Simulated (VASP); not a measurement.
# A vacancy on the Sn site in SnPHO3, part 3 of 17

How easily does a vacancy on the Sn site form in SnPHO3? The host is relaxed first, then a supercell is run with and without the defect. The start is a cell from a database of measured crystal structures.

VASP 6.6.1, plane waves and PAW; the level of theory is named at each step.

So far. Step 3 (Going on with the relaxation): The run ended after 5 ionic steps, 0.001 eV below its first step, once forces and stress met EDIFFG = -0.03.

### 4. The host's dielectric tensor, for the charge correction

Level of this step: PBEsol; plane waves and PAW (Sn, P, O, H) (VASP).

Charged cells interact with their images through the host's screening, so the correction needs its dielectric constant.

File INCAR:

```
SYSTEM = SnPHO3
PREC = Accurate
ENCUT = 400
EDIFF = 1E-08
NELM = 120
ISMEAR = 0
SIGMA = 0.05
LREAL = .FALSE.
ALGO = Normal
GGA = PS
NBANDS = 40
LWAVE = .FALSE.
LCHARG = .FALSE.
KPAR = 4
LASPH = .TRUE.
LEPSILON = .TRUE.
IBRION = 8
NSW = 1
```

File POSCAR:

```
SnPHO3
1.0
    3.5198677283     -6.0019108099     -0.0608272727
    3.5198677283      6.0019108099     -0.0608272727
   -2.4643377117      0.0000000000      4.0061615793
Sn P O H
2 2 6 2
Direct
    0.9637649982      0.2339792008      0.5493468367
    0.2339792008      0.9637649982      0.0493468367
    0.3619746786      0.6346824980      0.3930801180
    0.6346824980      0.3619746786      0.8930801180
    0.2026789552      0.5963559263      0.5767967496
    0.5963559263      0.2026789552      0.0767967496
    0.4300106024      0.8591836731      0.3305468653
    0.8591836731      0.4300106024      0.8305468653
    0.2425996491      0.3900313304      0.0765305582
    0.3900313304      0.2425996491      0.5765305582
    0.5971475115      0.7068709762      0.6168288721
    0.7068709762      0.5971475115      0.1168288721
```

File KPOINTS:

```
Automatic mesh
0
Gamma
4 4 6
0 0 0
```

PAW data sets: Sn, P, O and H (PBE family, release 64).

Command:

```sh
$ mpirun -np 4 vasp_std
```

What it wrote:

```text
[... set-up lines as in an earlier step ...]
 entering main loop
       N       E                     dE             d eps       ncg     rms          rms(c)
DAV:   1     0.284826596822E+03    0.28483E+03   -0.23682E+04  2720   0.102E+03
DAV:   2    -0.594083209704E+02   -0.34423E+03   -0.33348E+03  3392   0.250E+02
DAV:   3    -0.846647411934E+02   -0.25256E+02   -0.25062E+02  3304   0.744E+01
DAV:   4    -0.850545689654E+02   -0.38983E+00   -0.38888E+00  3544   0.936E+00
DAV:   5    -0.850606229745E+02   -0.60540E-02   -0.60512E-02  3288   0.115E+00    0.280E+01
DAV:   6    -0.767884147578E+02    0.82722E+01   -0.31305E+01  3144   0.286E+01    0.155E+01
DAV:   7    -0.766258580729E+02    0.16256E+00   -0.18020E+00  3280   0.653E+00    0.517E+00
DAV:   8    -0.765282930507E+02    0.97565E-01   -0.19339E-01  3552   0.244E+00    0.169E+00
DAV:   9    -0.765159050814E+02    0.12388E-01   -0.38926E-02  3488   0.108E+00    0.262E-01
DAV:  10    -0.765166549003E+02   -0.74982E-03   -0.30734E-03  3304   0.346E-01    0.133E-01
DAV:  11    -0.765169803106E+02   -0.32541E-03   -0.74302E-04  3488   0.137E-01    0.894E-02
DAV:  12    -0.765170938356E+02   -0.11352E-03   -0.25593E-04  3312   0.105E-01    0.349E-02
DAV:  13    -0.765171245645E+02   -0.30729E-04   -0.68690E-05  3432   0.551E-02    0.137E-02
DAV:  14    -0.765171260563E+02   -0.14918E-05   -0.13456E-05  3496   0.183E-02    0.635E-03
DAV:  15    -0.765171274168E+02   -0.13604E-05   -0.21142E-06  3288   0.765E-03    0.295E-03
DAV:  16    -0.765171276313E+02   -0.21454E-06   -0.56785E-07  3360   0.366E-03    0.957E-04
DAV:  17    -0.765171276598E+02   -0.28530E-07   -0.67510E-08  3136   0.158E-03    0.356E-04
DAV:  18    -0.765171276724E+02   -0.12521E-07   -0.16580E-08  2576   0.675E-04    0.158E-04
DAV:  19    -0.765171276706E+02    0.17167E-08   -0.20802E-09  2168   0.273E-04
   1 F= -.76517128E+02 E0= -.76517128E+02  d E =-.353877E-13
 Linear response reoptimize wavefunctions to high precision
DAV:   1    -0.765171276700E+02    0.65029E-09   -0.34870E-10  2128   0.121E-04
DAV:   2    -0.765171276700E+02   -0.39108E-10   -0.70335E-11  2104   0.432E-05
 Linear response G [H, r] |phi>, progress :
  Direction:   1
       N       E                     dE             d eps       ncg     rms
 LRF_COMMUTATOR internal error: the vector H(1)-e(1) S(1) |phi(0)> is not orthog
 onal to |phi(0)> (1.423865367247701E-004,3.105155021998485E-016)
 LRF_COMMUTATOR internal error: the vector H(1)-e(1) S(1) |phi(0)> is not orthog
 onal to |phi(0)> (1.399317563360383E-004,1.066854937725736E-016)
 LRF_COMMUTATOR internal error: the vector H(1)-e(1) S(1) |phi(0)> is not orthog
 onal to |phi(0)> (1.426212511718948E-004,-3.459905972835742E-015)
 LRF_COMMUTATOR internal error: the vector H(1)-e(1) S(1) |phi(0)> is not orthog
 onal to |phi(0)> (1.372390593716646E-004,-1.348747502571968E-015)
 LRF_COMMUTATOR internal error: the vector H(1)-e(1) S(1) |phi(0)> is not orthog
 onal to |phi(0)> (-1.067699588716960E-004,4.837899829010506E-015)
 LRF_COMMUTATOR internal error: the vector H(1)-e(1) S(1) |phi(0)> is not orthog
 onal to |phi(0)> (-1.285209892726808E-004,-2.772470289826988E-015)
 LRF_COMMUTATOR internal error: the vector H(1)-e(1) S(1) |phi(0)> is not orthog
 onal to |phi(0)> (-2.141207415920776E-004,-6.938893903907228E-017)
 LRF_COMMUTATOR internal error: the vector H(1)-e(1) S(1) |phi(0)> is not orthog
 onal to |phi(0)> (1.276190261639207E-004,1.864827736675068E-015)
 LRF_COMMUTATOR internal error: the vector H(1)-e(1) S(1) |phi(0)> is not orthog
 onal to |phi(0)> (1.324168895863974E-004,-1.109355662887168E-015)
 LRF_COMMUTATOR internal error: the vector H(1)-e(1) S(1) |phi(0)> is not orthog
 onal to |phi(0)> (1.211738975576832E-004,1.916652600519875E-015)
 LRF_COMMUTATOR internal error: the vector H(1)-e(1) S(1) |phi(0)> is not orthog
 onal to |phi(0)> (1.144230242651596E-004,9.002937095090159E-016)
 LRF_COMMUTATOR internal error: the vector H(1)-e(1) S(1) |phi(0)> is not orthog
 onal to |phi(0)> (-1.397187047611874E-004,7.021293269016127E-015)
 LRF_COMMUTATOR internal error: the vector H(1)-e(1) S(1) |phi(0)> is not orthog
 onal to |phi(0)> (-1.195292896190915E-004,-1.551333752217548E-014)
 LRF_COMMUTATOR internal error: the vector H(1)-e(1) S(1) |phi(0)> is not orthog
 onal to |phi(0)> (-1.416355650462886E-004,1.957461970292229E-014)
 LRF_COMMUTATOR internal error: the vector H(1)-e(1) S(1) |phi(0)> is not orthog
 onal to |phi(0)> (1.133127131445677E-004,-4.106524376048976E-015)
 LRF_COMMUTATOR internal error: the vector H(1)-e(1) S(1) |phi(0)> is not orthog
 onal to |phi(0)> (1.326614809486759E-004,-2.314121116953061E-015)
 LRF_COMMUTATOR internal error: the vector H(1)-e(1) S(1) |phi(0)> is not orthog
 onal to |phi(0)> (1.417058575362423E-004,3.990731356484645E-015)
 LRF_COMMUTATOR internal error: the vector H(1)-e(1) S(1) |phi(0)> is not orthog
 onal to |phi(0)> (1.295725381395274E-004,-4.891920202254596E-016)
 LRF_COMMUTATOR internal error: the vector H(1)-e(1) S(1) |phi(0)> is not orthog
 onal to |phi(0)> (1.375745195125733E-004,-1.540434446667405E-015)
 LRF_COMMUTATOR internal error: the vector H(1)-e(1) S(1) |phi(0)> is not orthog
 onal to |phi(0)> (-1.476828778636062E-004,-3.817176751657110E-017)
 LRF_COMMUTATOR internal error: the vector H(1)-e(1) S(1) |phi(0)> is not orthog
 onal to |phi(0)> (-1.009344572886067E-004,1.357507856125650E-014)
 LRF_COMMUTATOR internal error: the vector H(1)-e(1) S(1) |phi(0)> is not orthog
 onal to |phi(0)> (-1.251671576433307E-004,1.338350003737832E-014)
 LRF_COMMUTATOR internal error: the vector H(1)-e(1) S(1) |phi(0)> is not orthog
 onal to |phi(0)> (1.235443900966700E-004,-9.835882108788496E-016)
 LRF_COMMUTATOR internal error: the vector H(1)-e(1) S(1) |phi(0)> is not orthog
 onal to |phi(0)> (1.289292058617164E-004,-4.026293187742169E-015)
 LRF_COMMUTATOR internal error: the vector H(1)-e(1) S(1) |phi(0)> is not orthog
 onal to |phi(0)> (1.228809332896354E-004,-1.767683222020366E-015)
 LRF_COMMUTATOR internal error: the vector H(1)-e(1) S(1) |phi(0)> is not orthog
 onal to |phi(0)> (1.048555445626976E-004,-1.629755576223022E-015)
 LRF_COMMUTATOR internal error: the vector H(1)-e(1) S(1) |phi(0)> is not orthog
 onal to |phi(0)> (-1.002609521338627E-004,-2.067790383364354E-015)
 LRF_COMMUTATOR internal error: the vector H(1)-e(1) S(1) |phi(0)> is not orthog
 onal to |phi(0)> (-1.186208248833851E-004,1.535989151691059E-015)
 LRF_COMMUTATOR internal error: the vector H(1)-e(1) S(1) |phi(0)> is not orthog
 onal to |phi(0)> (1.006694732585967E-004,5.100087019371813E-016)
 LRF_COMMUTATOR internal error: the vector H(1)-e(1) S(1) |phi(0)> is not orthog
 onal to |phi(0)> (1.180442578961535E-004,3.361026734705064E-015)
[...]
RMM:  11    -0.370621111615E+00   -0.19413E-06    0.89625E-09  7908   0.777E-05    0.168E-05
RMM:  12    -0.370621131138E+00   -0.19524E-07    0.24798E-08  7582   0.513E-05    0.662E-06
RMM:  13    -0.370621150410E+00   -0.19272E-07    0.13999E-08  8188   0.389E-05    0.267E-06
RMM:  14    -0.370621132402E+00    0.18008E-07    0.12891E-08  8298   0.351E-05    0.778E-07
RMM:  15    -0.370621132011E+00    0.39086E-09    0.11957E-08  8273   0.336E-05    0.289E-07
 first order change of Fermi-energy   0.33670E+00
 force on displaced ion       9 direction 1 :  -8.303  -5.192  -8.933
 Born effective charge ion    9 direction 1 :  -1.262  -0.317  -0.339
 Linear response progress:
  Degree of freedom:  14/ 18
       N       E                     dE             d eps       ncg     rms          rms(c)
RMM:   1    -0.378867003728E+00   -0.37887E+00    0.32597E-01  8533   0.273E+00
RMM:   2    -0.368656766144E+00    0.10210E-01   -0.11223E-02  6627   0.460E-01    0.309E-01
RMM:   3    -0.369455908216E+00   -0.79914E-03   -0.25075E-03  7214   0.200E-01    0.162E-01
RMM:   4    -0.370420585913E+00   -0.96468E-03   -0.35803E-04  7028   0.763E-02    0.724E-02
RMM:   5    -0.371067098402E+00   -0.64651E-03   -0.11846E-04  7599   0.405E-02    0.174E-02
RMM:   6    -0.371017072615E+00    0.50026E-04   -0.98376E-06  7692   0.131E-02    0.385E-03
RMM:   7    -0.371003857569E+00    0.13215E-04   -0.76849E-07  7787   0.328E-03    0.135E-03
RMM:   8    -0.370999020830E+00    0.48367E-05   -0.11866E-07  7907   0.108E-03    0.375E-04
RMM:   9    -0.371000382681E+00   -0.13619E-05    0.13750E-08  7911   0.327E-04    0.144E-04
RMM:  10    -0.371000820877E+00   -0.43820E-06    0.51601E-09  7795   0.170E-04    0.661E-05
RMM:  11    -0.371000768931E+00    0.51946E-07   -0.17725E-09  7959   0.785E-05    0.153E-05
RMM:  12    -0.371000773803E+00   -0.48722E-08   -0.12341E-09  8043   0.491E-05    0.524E-06
 first order change of Fermi-energy   0.21263E+00
 force on displaced ion       9 direction 2 :  -5.192 -14.269 -11.639
 Born effective charge ion    9 direction 2 :  -0.276  -1.682  -0.377
 Linear response progress:
  Degree of freedom:  15/ 18
       N       E                     dE             d eps       ncg     rms          rms(c)
RMM:   1    -0.383572677500E+00   -0.38357E+00    0.44743E-01  8581   0.289E+00
RMM:   2    -0.367770587875E+00    0.15802E-01   -0.16267E-02  6645   0.558E-01    0.454E-01
RMM:   3    -0.368226567478E+00   -0.45598E-03   -0.37584E-03  7336   0.239E-01    0.251E-01
RMM:   4    -0.369445872250E+00   -0.12193E-02   -0.86146E-04  7181   0.114E-01    0.981E-02
RMM:   5    -0.369995457049E+00   -0.54958E-03   -0.13518E-04  7810   0.424E-02    0.256E-02
RMM:   6    -0.369868152914E+00    0.12730E-03   -0.27348E-05  7492   0.179E-02    0.450E-03
RMM:   7    -0.369870939881E+00   -0.27870E-05   -0.79626E-08  7801   0.377E-03    0.215E-03
RMM:   8    -0.369863667021E+00    0.72729E-05   -0.83479E-08  7790   0.159E-03    0.735E-04
RMM:   9    -0.369863757331E+00   -0.90310E-07   -0.12376E-07  7783   0.685E-04    0.202E-04
RMM:  10    -0.369864410584E+00   -0.65325E-06    0.43772E-09  7726   0.250E-04    0.126E-04
RMM:  11    -0.369864651319E+00   -0.24074E-06    0.34875E-08  7907   0.948E-05    0.330E-05
RMM:  12    -0.369864719815E+00   -0.68496E-07    0.59857E-08  7955   0.544E-05    0.874E-06
RMM:  13    -0.369864750257E+00   -0.30442E-07    0.28025E-08  8115   0.405E-05    0.502E-06
RMM:  14    -0.369864744983E+00    0.52741E-08    0.77257E-08  8373   0.357E-05    0.139E-06
 first order change of Fermi-energy   0.55793E+00
 force on displaced ion       9 direction 3 :  -8.938 -11.647 -30.507
 Born effective charge ion    9 direction 3 :  -0.397  -0.388  -3.035
 Linear response progress:
  Degree of freedom:  16/ 18
       N       E                     dE             d eps       ncg     rms          rms(c)
RMM:   1    -0.176921631856E-01   -0.17692E-01   -0.18568E-02  8621   0.426E-01
RMM:   2    -0.165118930943E-01    0.11803E-02   -0.51113E-04  7284   0.882E-02    0.120E-01
RMM:   3    -0.166542399112E-01   -0.14235E-03   -0.15007E-04  7312   0.419E-02    0.672E-02
RMM:   4    -0.170601749207E-01   -0.40594E-03   -0.11215E-04  7290   0.356E-02    0.152E-02
RMM:   5    -0.171395519415E-01   -0.79377E-04   -0.41707E-06  7626   0.853E-03    0.565E-03
RMM:   6    -0.171543101582E-01   -0.14758E-04   -0.94358E-07  7730   0.361E-03    0.108E-03
RMM:   7    -0.171571545149E-01   -0.28444E-05   -0.23078E-08  7795   0.869E-04    0.408E-04
RMM:   8    -0.171562147318E-01    0.93978E-06   -0.41271E-09  7755   0.380E-04    0.122E-04
RMM:   9    -0.171560878253E-01    0.12691E-06   -0.65669E-10  7522   0.129E-04    0.455E-05
RMM:  10    -0.171559773184E-01    0.11051E-06    0.13863E-09  7875   0.584E-05    0.165E-05
RMM:  11    -0.171559386285E-01    0.38690E-07    0.81901E-10  7875   0.252E-05    0.908E-06
RMM:  12    -0.171559297617E-01    0.88669E-08   -0.33774E-09  7754   0.199E-05    0.252E-06
 first order change of Fermi-energy  -0.54949E+00
 force on displaced ion      11 direction 1 :  -5.412   4.216  -3.814
 Born effective charge ion   11 direction 1 :  -0.289  -0.008  -0.007
 Linear response progress:
  Degree of freedom:  17/ 18
       N       E                     dE             d eps       ncg     rms          rms(c)
RMM:   1    -0.197702142453E-01   -0.19770E-01   -0.23575E-02 10379   0.465E-01
RMM:   2    -0.169386754194E-01    0.28315E-02   -0.94268E-04  7292   0.125E-01    0.139E-01
RMM:   3    -0.170669373141E-01   -0.12826E-03   -0.20818E-04  7407   0.475E-02    0.786E-02
RMM:   4    -0.175421141028E-01   -0.47518E-03   -0.17002E-04  7429   0.419E-02    0.180E-02
RMM:   5    -0.175998470078E-01   -0.57733E-04   -0.47770E-06  7533   0.951E-03    0.702E-03
RMM:   6    -0.176161667385E-01   -0.16320E-04   -0.85602E-07  7659   0.372E-03    0.120E-03
RMM:   7    -0.176168071170E-01   -0.64038E-06   -0.66188E-08  7778   0.111E-03    0.434E-04
RMM:   8    -0.176172161754E-01   -0.40906E-06    0.55622E-09  7543   0.480E-04    0.177E-04
RMM:   9    -0.176173143143E-01   -0.98139E-07    0.88273E-10  7493   0.202E-04    0.516E-05
RMM:  10    -0.176171115706E-01    0.20274E-06   -0.16465E-09  7761   0.673E-05    0.262E-05
RMM:  11    -0.176170778614E-01    0.33709E-07   -0.25950E-09  7526   0.314E-05    0.127E-05
RMM:  12    -0.176170763689E-01    0.14924E-08   -0.52909E-09  7692   0.229E-05    0.324E-06
 first order change of Fermi-energy   0.75679E-01
 force on displaced ion      11 direction 2 :   4.216 -11.326   7.381
 Born effective charge ion   11 direction 2 :   0.060  -0.285   0.012
 Linear response progress:
  Degree of freedom:  18/ 18
       N       E                     dE             d eps       ncg     rms          rms(c)
RMM:   1    -0.190292424218E-01   -0.19029E-01   -0.21248E-02  9889   0.453E-01
RMM:   2    -0.168009917018E-01    0.22283E-02   -0.83765E-04  7249   0.115E-01    0.134E-01
RMM:   3    -0.169316053012E-01   -0.13061E-03   -0.19583E-04  7383   0.469E-02    0.761E-02
RMM:   4    -0.173833416207E-01   -0.45174E-03   -0.15215E-04  7433   0.406E-02    0.182E-02
RMM:   5    -0.174565004496E-01   -0.73159E-04   -0.54426E-06  7620   0.967E-03    0.730E-03
RMM:   6    -0.174729861514E-01   -0.16486E-04   -0.12742E-06  7706   0.399E-03    0.120E-03
RMM:   7    -0.174752343746E-01   -0.22482E-05   -0.61619E-08  7784   0.104E-03    0.432E-04
RMM:   8    -0.174748052801E-01    0.42909E-06   -0.41397E-09  7665   0.444E-04    0.154E-04
RMM:   9    -0.174748840145E-01   -0.78734E-07   -0.38613E-09  7714   0.159E-04    0.530E-05
RMM:  10    -0.174747370606E-01    0.14695E-06   -0.36613E-09  7843   0.618E-05    0.200E-05
RMM:  11    -0.174746851137E-01    0.51947E-07   -0.12403E-08  7639   0.296E-05    0.103E-05
RMM:  12    -0.174746744248E-01    0.10689E-07   -0.79717E-10  7802   0.236E-05    0.290E-06
RMM:  13    -0.174746725321E-01    0.18927E-08   -0.17308E-08  7949   0.152E-05    0.102E-06
 first order change of Fermi-energy  -0.24565E+00
 force on displaced ion      11 direction 3 :  -3.813   7.382  -9.579
 Born effective charge ion   11 direction 3 :  -0.023   0.077  -0.332
 Born effective charges drift removed
 Linear response finished
```

Wall time 23 min (4 MPI ranks of Intel Xeon 6975P-C (Granite Rapids), shared host); peak memory 3.8 GiB.

(Continued in part 4 of 17.)

[Lines on the potential files, build, host, timing and source positions are cut from VASP's logs without a mark.]

[Logs are printed without paths, hosts, clocks, repeated set-up lines and the standing remarks that a program may print on its own settings, such as how far it seeks lower states.]

[Hosts, paths, dates, database ids (printed as entryN), source tags and the programs' standing remarks are cut or masked in the printed files.]

[In band tables of VASP the shares of atoms and orbitals are scaled to a sum of 1 inside the atoms' spheres.]

[Runs that stopped without an error message from VASP are left out.]
